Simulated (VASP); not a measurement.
# KCaCl3 (Pmmm) in VASP: a series of runs, part 2 of 2

VASP 6.6.1.

## 4. Single point, PBEsol (strain -0.0300 x Voigt [1, -1, 0, 0, 0, 0])

Contents of INCAR:

```
SYSTEM = KCaCl3
PREC     = Accurate       ! precision mode
ENCUT    = 520            ! plane-wave cutoff, eV
EDIFF    = 1E-7           ! SCF threshold, eV
ISMEAR   = 0              ! smearing method
SIGMA    = 0.05           ! smearing width, eV
LREAL    = .False.        ! projectors in reciprocal space
LASPH    = .True.         ! aspherical terms in the spheres
NELM     = 80             ! most SCF steps
ALGO     = Normal         ! electronic algorithm
ISIF     = 2              ! what is computed and relaxed
LWAVE    = .False.        ! write WAVECAR
LCHARG   = .True.         ! write CHGCAR
GGA      = PS             ! functional
LELF     = .True.         ! ELF
LVHAR    = .True.       
NBANDS   = 28             ! bands
```

Contents of KPOINTS:

```
Automatic mesh
0
Gamma
  4 4 4
  0 0 0
```

Contents of POSCAR:

```
KCaCl3
1.0
    5.1465923542      0.0000000000      0.0000000000
    0.0000000000      5.4649382730      0.0000000000
    0.0000000000      0.0000000000      5.3057653136
K Ca Cl
1 1 3
Direct
    0.0000000000      0.0000000000      0.0000000000
    0.5000000000      0.5000000000      0.5000000000
    0.0000000000      0.5000000000      0.5000000000
    0.5000000000      0.0000000000      0.5000000000
    0.5000000000      0.5000000000      0.0000000000
```

Potentials or basis: VASP PAW PBE potentials, release 64 (K_sv, Ca_sv, Cl).

Run with:

```console
cat potpaw_PBE.64/K_sv/POTCAR potpaw_PBE.64/Ca_sv/POTCAR potpaw_PBE.64/Cl/POTCAR > POTCAR
mpirun -np 1 vasp_std > vasp.out
```

OUTCAR:

```text
SYSTEM = KCaCl3
   PREC = Accurate
   ENCUT = 520
   EDIFF = 1E-7
   ISMEAR = 0
   LREAL = .False.
   LASPH = .True.
   NELM = 80
   ISIF = 2
   GGA = PS

 ion  position               nearest neighbor table
   1  0.000  0.000  0.000-
   2  0.500  0.500  0.500-   3 2.57   3 2.57   5 2.65   5 2.65   4 2.73   4 2.73
   3  0.000  0.500  0.500-   2 2.57   2 2.57
   4  0.500  0.000  0.500-   2 2.73   2 2.73
   5  0.500  0.500  0.000-   2 2.65   2 2.65

  LATTYP: Found a simple orthorhombic cell.
[... 948 lines left out ...]
  --------------------------------------------------------------------------------------
  -------------------------------------------------------------------------------------
  Total        1.8511655     -1.2218563      0.0633069      0.0000000      0.0000000      0.0000000
  in kB       19.8747996    -13.1183031      0.6796861      0.0000000      0.0000000      0.0000000
  external PRESSURE =       2.4787275 kB  Pullay stress =       0.0000000 kB

 VOLUME and BASIS-vectors are now :
 -----------------------------------------------------------------------------
  energy-cutoff  :      520.00
  volume of cell :      149.23
      direct lattice vectors                 reciprocal lattice vectors
     5.146592354  0.000000000  0.000000000     0.194303324  0.000000000  0.000000000
     0.000000000  5.464938273  0.000000000     0.000000000  0.182984683  0.000000000
     0.000000000  0.000000000  5.305765314     0.000000000  0.000000000  0.188474224

 POSITION                                       TOTAL-FORCE (eV/Angst)
 -----------------------------------------------------------------------------------
      0.00000      0.00000      0.00000         0.000000      0.000000      0.000000
      2.57330      2.73247      2.65288         0.000000      0.000000      0.000000
      0.00000      2.73247      2.65288         0.000000      0.000000      0.000000
      2.57330      0.00000      2.65288         0.000000      0.000000      0.000000
      2.57330      2.73247      0.00000         0.000000      0.000000      0.000000
 -----------------------------------------------------------------------------------
    total drift:                                0.000000      0.000000     -0.000000

  FREE ENERGIE OF THE ION-ELECTRON SYSTEM (eV)
  ---------------------------------------------------
  free  energy   TOTEN  =       -20.1833992905 eV

  energy  without entropy=      -20.1833992905  energy(sigma->0) =      -20.18339929
```

OSZICAR:

```text
N       E                     dE             d eps       ncg     rms          rms(c)
DAV:   1     0.334842273304E+03    0.33484E+03   -0.18529E+04  1512   0.129E+03
DAV:   2     0.606828381579E+01   -0.32877E+03   -0.32052E+03  1900   0.323E+02
DAV:   3    -0.198845467509E+02   -0.25953E+02   -0.25862E+02  2256   0.847E+01
DAV:   4    -0.207276744561E+02   -0.84313E+00   -0.84108E+00  2684   0.134E+01
DAV:   5    -0.207512538199E+02   -0.23579E-01   -0.23578E-01  2204   0.142E+00    0.499E+00
DAV:   6    -0.202921731716E+02    0.45908E+00   -0.80117E-01  1772   0.340E+00    0.339E+00
DAV:   7    -0.201900007567E+02    0.10217E+00   -0.32048E-01  2120   0.250E+00    0.154E+00
DAV:   8    -0.201826382999E+02    0.73625E-02   -0.53097E-02  2352   0.132E+00    0.236E-01
DAV:   9    -0.201831722200E+02   -0.53392E-03   -0.47010E-03  2140   0.416E-01    0.119E-01
DAV:  10    -0.201834007043E+02   -0.22848E-03   -0.10118E-03  1940   0.184E-01    0.366E-02
DAV:  11    -0.201833934233E+02    0.72810E-05   -0.10832E-04  2336   0.597E-02    0.160E-02
DAV:  12    -0.201833981275E+02   -0.47041E-05   -0.16586E-05  2116   0.212E-02    0.431E-03
DAV:  13    -0.201833990472E+02   -0.91970E-06   -0.15884E-06  2280   0.668E-03    0.170E-03
DAV:  14    -0.201833992559E+02   -0.20871E-06   -0.32456E-07  1620   0.340E-03    0.476E-04
DAV:  15    -0.201833992905E+02   -0.34584E-07   -0.13631E-08  1400   0.867E-04
   1 F= -.20183399E+02 E0= -.20183399E+02  d E =-.638610E-18
```

Run time: 52 s. Hardware: 1 thread of AMD EPYC 9R45 (Zen 5), shared host; peak memory 0.27 GiB.

Results:

| Item | Value |
| --- | --- |
| Free energy | -20.1834 eV |
| Pressure | 0.2 GPa |
| Band gap on the k mesh | 4.69 eV (least direct gap 5.00 eV) |

Stress tensor (GPa, compression positive):
```
 1.99  0.00  0.00
 0.00 -1.31  0.00
 0.00  0.00  0.07
```

Caveat: the cell differs from its parent crystal (strain -0.0300 x Voigt [1, -1, 0, 0, 0, 0]); the PAW data sets were made with another functional, which shifts forces and pressure a little.

## 5. Single point, PBEsol (strain +0.0525 x Voigt [1, -1, 0, 0, 0, 0])

Contents of INCAR:

```
SYSTEM = KCaCl3
ALGO = Normal ; EDIFF = 1E-6
ENCUT = 520 ; GGA = PS
ISIF = 2 ; ISMEAR = 0
LASPH = .True. ; LCHARG = .False.
LREAL = .False. ; LWAVE = .False.
NBANDS = 28 ; NELM = 80
PREC = Accurate ; SIGMA = 0.05
```

Contents of KPOINTS:

```
k-points
0
Gamma
  4 4 4
  0 0 0
```

POSCAR, as its differences from that of step 4:

```diff
@@ -2,4 +2,4 @@
 1.0
-    5.1465923542      0.0000000000      0.0000000000
-    0.0000000000      5.4649382730      0.0000000000
+    5.5843179926      0.0000000000      0.0000000000
+    0.0000000000      5.0272126346      0.0000000000
     0.0000000000      0.0000000000      5.3057653136
```

Run with:

```console
cat potpaw_PBE.64/K_sv/POTCAR potpaw_PBE.64/Ca_sv/POTCAR potpaw_PBE.64/Cl/POTCAR > POTCAR
mpirun -np 1 vasp_std > vasp.out
```

Wall time 45 s (1 thread of AMD EPYC 9R45 (Zen 5), shared host); peak memory 0.28 GiB.

Results (log left out):

| Item | Value |
| --- | --- |
| Free energy | -20.0855 eV |
| Pressure | 0.6 GPa |
| Band gap on the k mesh | 4.64 eV (least direct gap 4.95 eV) |

Stress tensor (GPa, compression positive):
```
-2.06  0.00  0.00
 0.00  3.90  0.00
 0.00  0.00  0.08
```

Levels at points of the mesh, in eV from the valence-band top:
| k point | band 18 | band 19 | band 20 | band 21 | band 22 | band 23 |
| --- | --- | --- | --- | --- | --- | --- |
| (0.00, 0.00, 0.00) | -0.35 | -0.34 | -0.31 | 4.64 | 5.49 | 5.50 |
| (0.50, 0.00, 0.00) | -0.78 | -0.42 | -0.40 | 5.60 | 6.34 | 6.41 |
| (0.00, 0.50, 0.00) | -0.78 | -0.49 | -0.47 | 5.77 | 6.39 | 6.81 |
| (0.50, 0.50, 0.00) | -0.96 | -0.88 | -0.13 | 6.60 | 7.07 | 7.22 |
| (0.00, 0.00, 0.50) | -0.80 | -0.45 | -0.43 | 5.67 | 6.41 | 6.54 |
| (0.50, 0.00, 0.50) | -0.95 | -0.82 | -0.16 | 6.48 | 6.68 | 7.15 |
| (0.00, 0.50, 0.50) | -0.87 | -0.87 | -0.01 | 6.87 | 6.88 | 7.14 |
| (0.50, 0.50, 0.50) | -0.14 | -0.11 | 0.00 | 6.25 | 7.23 | 7.26 |

Caveat: the cell differs from its parent crystal (strain +0.0525 x Voigt [1, -1, 0, 0, 0, 0]); the PAW data sets were made with another functional, which shifts forces and pressure a little.

## 6. Single point, PBEsol (strain +0.0375 x Voigt [1, -1, 0, 0, 0, 0])

Contents of INCAR:

```
SYSTEM = KCaCl3
ALGO     = Normal         ! electronic algorithm
EDIFF    = 1E-7           ! SCF threshold, eV
ENCUT    = 520            ! plane-wave cutoff, eV
GGA      = PS             ! functional
ISIF     = 2              ! what is computed and relaxed
ISMEAR   = 0              ! smearing method
LASPH    = .TRUE.         ! aspherical terms in the spheres
LCHARG   = .TRUE.         ! write CHGCAR
LELF     = .TRUE.         ! ELF
LREAL    = .FALSE.        ! projectors in reciprocal space
LVHAR    = .TRUE.       
LWAVE    = .FALSE.        ! write WAVECAR
NBANDS   = 28             ! bands
NELM     = 60             ! most SCF steps
PREC     = Accurate       ! precision mode
SIGMA    = 0.05           ! smearing width, eV
```

Contents of KPOINTS:

```
k-points
0
G
  4 4 4
  0 0 0
```

POSCAR, as its differences from that of step 5:

```diff
@@ -2,4 +2,4 @@
 1.0
-    5.5843179926      0.0000000000      0.0000000000
-    0.0000000000      5.0272126346      0.0000000000
+    5.5047315129      0.0000000000      0.0000000000
+    0.0000000000      5.1067991143      0.0000000000
     0.0000000000      0.0000000000      5.3057653136
```

Potentials or basis: VASP PAW PBE potentials, release 64 (K_sv, Ca_sv, Cl).

Run with:

```console
cat potpaw_PBE.64/K_sv/POTCAR potpaw_PBE.64/Ca_sv/POTCAR potpaw_PBE.64/Cl/POTCAR > POTCAR
mpirun -np 1 vasp_std > vasp.out
```

OUTCAR:

```text
SYSTEM = KCaCl3
   EDIFF = 1E-7
   ENCUT = 520
   GGA = PS
   ISIF = 2
   ISMEAR = 0
   LASPH = .TRUE.
   LREAL = .FALSE.
   NELM = 60
   PREC = Accurate

 ion  position               nearest neighbor table
   1  0.000  0.000  0.000-
   2  0.500  0.500  0.500-   4 2.55   4 2.55   5 2.65   5 2.65   3 2.75   3 2.75
   3  0.000  0.500  0.500-   2 2.75   2 2.75
   4  0.500  0.000  0.500-   2 2.55   2 2.55
[... 949 lines left out ...]
  FORCE on cell =-STRESS in cart. coord.  units (eV):
  Direction    XX          YY          ZZ          XY          YZ          ZX
  --------------------------------------------------------------------------------------
  -------------------------------------------------------------------------------------
  Total       -1.4760623      2.3977243      0.0664188      0.0000000      0.0000000      0.0000000
  in kB      -15.8555868     25.7559081      0.7134586      0.0000000      0.0000000      0.0000000
  external PRESSURE =       3.5379266 kB  Pullay stress =       0.0000000 kB

 VOLUME and BASIS-vectors are now :
 -----------------------------------------------------------------------------
  energy-cutoff  :      520.00
  volume of cell :      149.15
      direct lattice vectors                 reciprocal lattice vectors
     5.504731513  0.000000000  0.000000000     0.181661903  0.000000000  0.000000000
     0.000000000  5.106799114  0.000000000     0.000000000  0.195817376  0.000000000
     0.000000000  0.000000000  5.305765314     0.000000000  0.000000000  0.188474224

 POSITION                                       TOTAL-FORCE (eV/Angst)
 -----------------------------------------------------------------------------------
      0.00000      0.00000      0.00000         0.000000      0.000000      0.000000
      2.75237      2.55340      2.65288         0.000000      0.000000      0.000000
      0.00000      2.55340      2.65288         0.000000      0.000000      0.000000
      2.75237      0.00000      2.65288         0.000000      0.000000      0.000000
      2.75237      2.55340      0.00000         0.000000      0.000000      0.000000
 -----------------------------------------------------------------------------------
    total drift:                                0.000000     -0.000000     -0.000000

  FREE ENERGIE OF THE ION-ELECTRON SYSTEM (eV)
  ---------------------------------------------------
  free  energy   TOTEN  =       -20.1571061082 eV

  energy  without entropy=      -20.1571061082  energy(sigma->0) =      -20.15710611
```

stdout:

```text
POSCAR found type information on POSCAR K CaCl
 POSCAR found :  3 types and       5 ions
 scaLAPACK will be used
 -----------------------------------------------------------------------------
|                                                                             |
|                                                                             |
|     You enforced a specific xc type in the INCAR file but a different       |
|     I HOPE YOU KNOW WHAT YOU ARE DOING!                                     |
|                                                                             |
 -----------------------------------------------------------------------------

 LDA part: xc-table for (Slater+PW92), standard interpolation
 POSCAR, INCAR and KPOINTS ok, starting setup
 FFT: planning ... GRIDC
 FFT: planning ... GRID_SOFT
 FFT: planning ... GRID
 WAVECAR not read
 entering main loop
```

Run time: 49 s. Hardware: 1 thread of AMD EPYC 9R45 (Zen 5), shared host; peak memory 0.28 GiB.

What came out:

```yaml
Free_energy: -20.1571 eV
Pressure: 0.4 GPa
Band_gap_on_the_k_mesh: 4.68 eV (least direct gap 4.98 eV)
```

Stress tensor (GPa, compression positive):
```
-1.59  0.00  0.00
 0.00  2.58  0.00
 0.00  0.00  0.07
```

Levels at points of the mesh, in eV from the valence-band top:
```csv
k point,band 17,band 18,band 19,band 20,band 21,band 22,band 23,band 24
"(0.00, 0.00, 0.00)",-0.55,-0.33,-0.33,-0.31,4.68,5.51,5.52,5.52
"(0.50, 0.00, 0.00)",-0.82,-0.78,-0.41,-0.40,5.64,6.42,6.51,6.55
"(0.00, 0.50, 0.00)",-1.12,-0.76,-0.46,-0.45,5.76,6.47,6.76,6.95
"(0.50, 0.50, 0.00)",-0.94,-0.94,-0.90,-0.09,6.66,6.99,7.23,7.32
"(0.00, 0.00, 0.50)",-0.93,-0.77,-0.44,-0.43,5.69,6.51,6.57,6.69
"(0.50, 0.00, 0.50)",-1.03,-0.95,-0.85,-0.12,6.58,6.73,7.20,7.49
"(0.00, 0.50, 0.50)",-1.03,-0.88,-0.87,-0.01,6.86,6.98,7.04,7.40
"(0.50, 0.50, 0.50)",-1.39,-0.10,-0.07,0.00,6.27,7.27,7.29,7.33
```

Caveat: the cell differs from its parent crystal (strain +0.0375 x Voigt [1, -1, 0, 0, 0, 0]); the PAW data sets were made with another functional, which shifts forces and pressure a little. A k mesh can miss the band edges.

## 7. The runs side by side

| cell | gap on the mesh (eV) | pressure (GPa) |
| --- | --- | --- |
| a = 4.987, b = 5.624, c = 5.306 Å, 5 atoms | 4.62 | 0.8 |
| a = 5.545, b = 5.067, c = 5.306 Å, 5 atoms | 4.66 | 0.5 |
| a = 5.147, b = 5.465, c = 5.306 Å, 5 atoms | 4.69 | 0.2 |
| a = 5.584, b = 5.027, c = 5.306 Å, 5 atoms | 4.64 | 0.6 |
| a = 5.505, b = 5.107, c = 5.306 Å, 5 atoms | 4.68 | 0.4 |

Alike in all rows: task single point; level PBEsol; potentials or basis VASP PAW PBE potentials, release 64 (K_sv, Ca_sv, Cl); no spin polarisation; k mesh 4 × 4 × 4; cutoff (eV) 520; smearing gaussian 0.05 eV.

Caveats: the PAW data sets were made with another functional, which shifts forces and pressure a little.

Absolute energies hang on the potentials; compare differences alone.
